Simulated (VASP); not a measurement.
# Na2Bi3 in VASP: single point with PBEsol

Aim: the single point of Na2Bi3 with PBEsol.

Everything below comes from runs of VASP 6.6.1. Logs are shortened: lines on timing, memory, paths and dates and some standing lists are left out, and cuts for length are marked.

### Step 1. The cell of the first run

The cell holds a slab with vacuum, 5 atoms: a = 3.405 Å, b = 3.405 Å, c = 22.734 Å, α = 90.00°, β = 90.00°, γ = 90.00°.

### Step 2. Single point, PBEsol, non-collinear spin, zero start, spin-orbit coupling

INCAR

```
SYSTEM = Na2Bi3
PREC = Accurate ; ENCUT = 520
EDIFF = 1E-7 ; ISMEAR = -1
SIGMA = 0.05 ; LREAL = .False.
LASPH = .True. ; NELM = 150
ALGO = Normal ; ISIF = 2
LWAVE = .False. ; LCHARG = .True.
MAGMOM = 0 0 0 0 0 0 0 0 0 0 0 0 0 0 0 ; LORBIT = 11
LSORBIT = .True. ; GGA_COMPAT = .False.
LORBMOM = .True. ; GGA = PS
LVHAR = .True. ; NBANDS = 74
KPAR = 4
```

KPOINTS

```
regular mesh
0
Gamma
  12 12 1
  0 0 0
```

POSCAR

```
Na2Bi3
1.0
    3.4052036200      0.0000000000      0.0000000000
    0.0000000000      3.4052036200      0.0000000000
    0.0000000000      0.0000000000     22.7342772400
Bi Na
3 2
Direct
    1.0000000000      1.0000000000      0.7140881180
    1.0000000000      1.0000000000      0.5000000000
    1.0000000000      1.0000000000      0.2859118820
    0.5000000000      0.5000000000      0.6070440590
    0.5000000000      0.5000000000      0.3929559410
```

Potentials or basis: VASP PAW PBE potentials, release 64 (Bi_d, Na_pv).

On the command line:

```bash
cat potpaw_PBE.64/Bi_d/POTCAR potpaw_PBE.64/Na_pv/POTCAR > POTCAR
mpirun -np 4 vasp_ncl > vasp.out
```

OUTCAR:

```text
SYSTEM = Na2Bi3
   PREC = Accurate
   ENCUT = 520
   EDIFF = 1E-7
   ISMEAR = -1
   LREAL = .False.
   LASPH = .True.
   NELM = 150
   ISIF = 2
   LORBIT = 11
   LSORBIT = .True.
   GGA = PS

 ion  position               nearest neighbor table
   1  0.000  0.000  0.714-
   2  0.000  0.000  0.500-
   3  0.000  0.000  0.286-
   4  0.500  0.500  0.607-
   5  0.500  0.500  0.393-

  LATTYP: Found a simple tetragonal cell.
 ALAT       =     3.4052036200
 C/A-ratio  =     6.6763341571

  Lattice vectors:

 A1 = (   3.4052036200,   0.0000000000,   0.0000000000)
 A2 = (   0.0000000000,   3.4052036200,   0.0000000000)
 A3 = (   0.0000000000,   0.0000000000,  22.7342772400)

Analysis of symmetry for initial positions (statically):
=====================================================================
 Subroutine PRICEL returns:
 Original cell was already a primitive cell.

 Routine SETGRP: Setting up the symmetry group for a
 simple tetragonal supercell.

 Subroutine GETGRP returns: Found 16 space group operations
 (whereof 16 operations were pure point group operations)
 out of a pool of 16 trial point group operations.

The static configuration has the point symmetry D_4h.

Analysis of symmetry for dynamics (positions and initial velocities):
=====================================================================
 Subroutine PRICEL returns:
 Original cell was already a primitive cell.

 Routine SETGRP: Setting up the symmetry group for a
 simple tetragonal supercell.

 Subroutine GETGRP returns: Found 16 space group operations
 (whereof 16 operations were pure point group operations)
 out of a pool of 16 trial point group operations.

The dynamic configuration has the point symmetry D_4h.

Analysis of structural, dynamic, and magnetic symmetry:
=====================================================================
 Subroutine PRICEL returns:
 Original cell was already a primitive cell.

 Routine SETGRP: Setting up the symmetry group for a
 simple tetragonal supercell.

 Subroutine GETGRP returns: Found 16 space group operations
 (whereof 16 operations were pure point group operations)
 out of a pool of 16 trial point group operations.

The overall configuration has the point symmetry D_4h.

 Subroutine INISYM returns: Found 16 space group operations
 (whereof 16 operations are pure point group operations),
 and found     1 'primitive' translations

[... 1968 lines left out ...]

  FREE ENERGIE OF THE ION-ELECTRON SYSTEM (eV)
  ---------------------------------------------------
  free  energy   TOTEN  =       -18.7996751827 eV

  energy  without entropy=      -18.7774566380  energy(sigma->0) =      -18.78856591

 orbital moment (x)

 # of ion     p       d       tot
 ----------------------------------------
  1        -0.000  -0.000  -0.000
  2         0.000   0.000   0.000
  3        -0.000  -0.000  -0.000
  4         0.000   0.000   0.000
  5         0.000   0.000   0.000
 ----------------------------------------
           -0.000  -0.000  -0.000

 orbital moment (y)

 # of ion     p       d       tot
 ----------------------------------------
  1         0.000  -0.000   0.000
  2        -0.000   0.000   0.000
  3         0.000  -0.000   0.000
  4        -0.000   0.000  -0.000
  5        -0.000   0.000  -0.000
 ----------------------------------------
            0.000  -0.000   0.000

 orbital moment (z)

 # of ion     p       d       tot
 ----------------------------------------
  1         0.000   0.000   0.000
  2         0.000   0.000   0.000
  3         0.000   0.000   0.000
  4        -0.000   0.000  -0.000
  5         0.000   0.000   0.000
 ----------------------------------------
            0.000   0.000   0.000

 Spin-Orbit-Coupling matrix elements

 Ion:    1  E_soc:     -1.8261763
 l=   1
     0.0000000    -0.2545635    -0.2065357
    -0.2545635     0.0000000    -0.2545635
    -0.2065357    -0.2545635     0.0000000
 l=   2
     0.0000000    -0.0132418     0.0000000    -0.0132418    -0.0525498
    -0.0132418     0.0000000    -0.0395437    -0.0132127    -0.0130459
     0.0000000    -0.0395437     0.0000000    -0.0395437     0.0000000
    -0.0132418    -0.0132127    -0.0395437     0.0000000    -0.0130459
    -0.0525498    -0.0130459     0.0000000    -0.0130459     0.0000000
 l=   3
     0.0000000     0.0000000     0.0000000     0.0000000     0.0000000     0.0000000     0.0000000
     0.0000000     0.0000000     0.0000000     0.0000000     0.0000000     0.0000000     0.0000000
     0.0000000     0.0000000     0.0000000     0.0000000     0.0000000     0.0000000     0.0000000
     0.0000000     0.0000000     0.0000000     0.0000000     0.0000000     0.0000000     0.0000000
[... 69 lines left out ...]
 l=   2
     0.0000000     0.0000000     0.0000000     0.0000000     0.0000000
     0.0000000     0.0000000     0.0000000     0.0000000     0.0000000
     0.0000000     0.0000000     0.0000000     0.0000000     0.0000000
     0.0000000     0.0000000     0.0000000     0.0000000     0.0000000
     0.0000000     0.0000000     0.0000000     0.0000000     0.0000000
 l=   3
     0.0000000     0.0000000     0.0000000     0.0000000     0.0000000     0.0000000     0.0000000
     0.0000000     0.0000000     0.0000000     0.0000000     0.0000000     0.0000000     0.0000000
     0.0000000     0.0000000     0.0000000     0.0000000     0.0000000     0.0000000     0.0000000
     0.0000000     0.0000000     0.0000000     0.0000000     0.0000000     0.0000000     0.0000000
     0.0000000     0.0000000     0.0000000     0.0000000     0.0000000     0.0000000     0.0000000
     0.0000000     0.0000000     0.0000000     0.0000000     0.0000000     0.0000000     0.0000000
     0.0000000     0.0000000     0.0000000     0.0000000     0.0000000     0.0000000     0.0000000

 total charge

# of ion       s       p       d       tot
------------------------------------------
    1        1.511   1.339   9.898  12.749
    2        1.498   1.422   9.899  12.819
    3        1.511   1.339   9.898  12.749
    4        0.070   5.987   0.000   6.056
    5        0.070   5.987   0.000   6.056
--------------------------------------------------
tot          4.660  16.074  29.696  50.429

 magnetization (x)

# of ion       s       p       d       tot
------------------------------------------
    1        0.000   0.000   0.000   0.000
    2        0.000   0.000   0.000   0.000
    3        0.000   0.000   0.000   0.000
    4        0.000  -0.000   0.000  -0.000
    5        0.000   0.000   0.000   0.000
--------------------------------------------------
tot          0.000   0.000   0.000   0.000

 magnetization (y)

# of ion       s       p       d       tot
------------------------------------------
    1        0.000   0.000   0.000   0.000
    2        0.000   0.000  -0.000  -0.000
    3        0.000   0.000   0.000   0.000
    4        0.000  -0.000   0.000  -0.000
    5        0.000  -0.000   0.000  -0.000
--------------------------------------------------
tot          0.000  -0.000  -0.000  -0.000

 magnetization (z)

# of ion       s       p       d       tot
------------------------------------------
    1        0.000   0.000   0.000   0.000
    2        0.000   0.000   0.000   0.000
    3       -0.000   0.000   0.000  -0.000
    4        0.000   0.000   0.000   0.000
    5       -0.000   0.000   0.000  -0.000
--------------------------------------------------
tot         -0.000   0.000   0.000  -0.000
```

Wall time 5.2 min (4 MPI ranks of Intel Xeon 6975P-C (Granite Rapids), shared host); peak memory 1.4 GiB.

What came out:

- Free energy: -18.7997 eV
- Largest force: 0.040 eV/Å
- Net moment: 0.00 μB per cell
- Valence electrons inside the program's atomic spheres: Bi 12.75, 12.82 (each value once); Na 6.06

Forces in eV/Å, atoms in the order of the input:
```
Bi   0.000  0.000  0.004
Bi   0.000  0.000  0.000
Bi   0.000  0.000 -0.004
Na   0.000  0.000  0.040
Na   0.000  0.000 -0.040
```

Moments on the atoms (μB; x, y, z):
```
Bi  0.00 0.00 0.00
Bi  0.00 0.00 0.00
Bi  0.00 0.00 0.00
Na  0.00 0.00 0.00
Na  0.00 0.00 0.00
```

Caveat: the PAW data sets were made with another functional, which shifts forces and pressure a little.
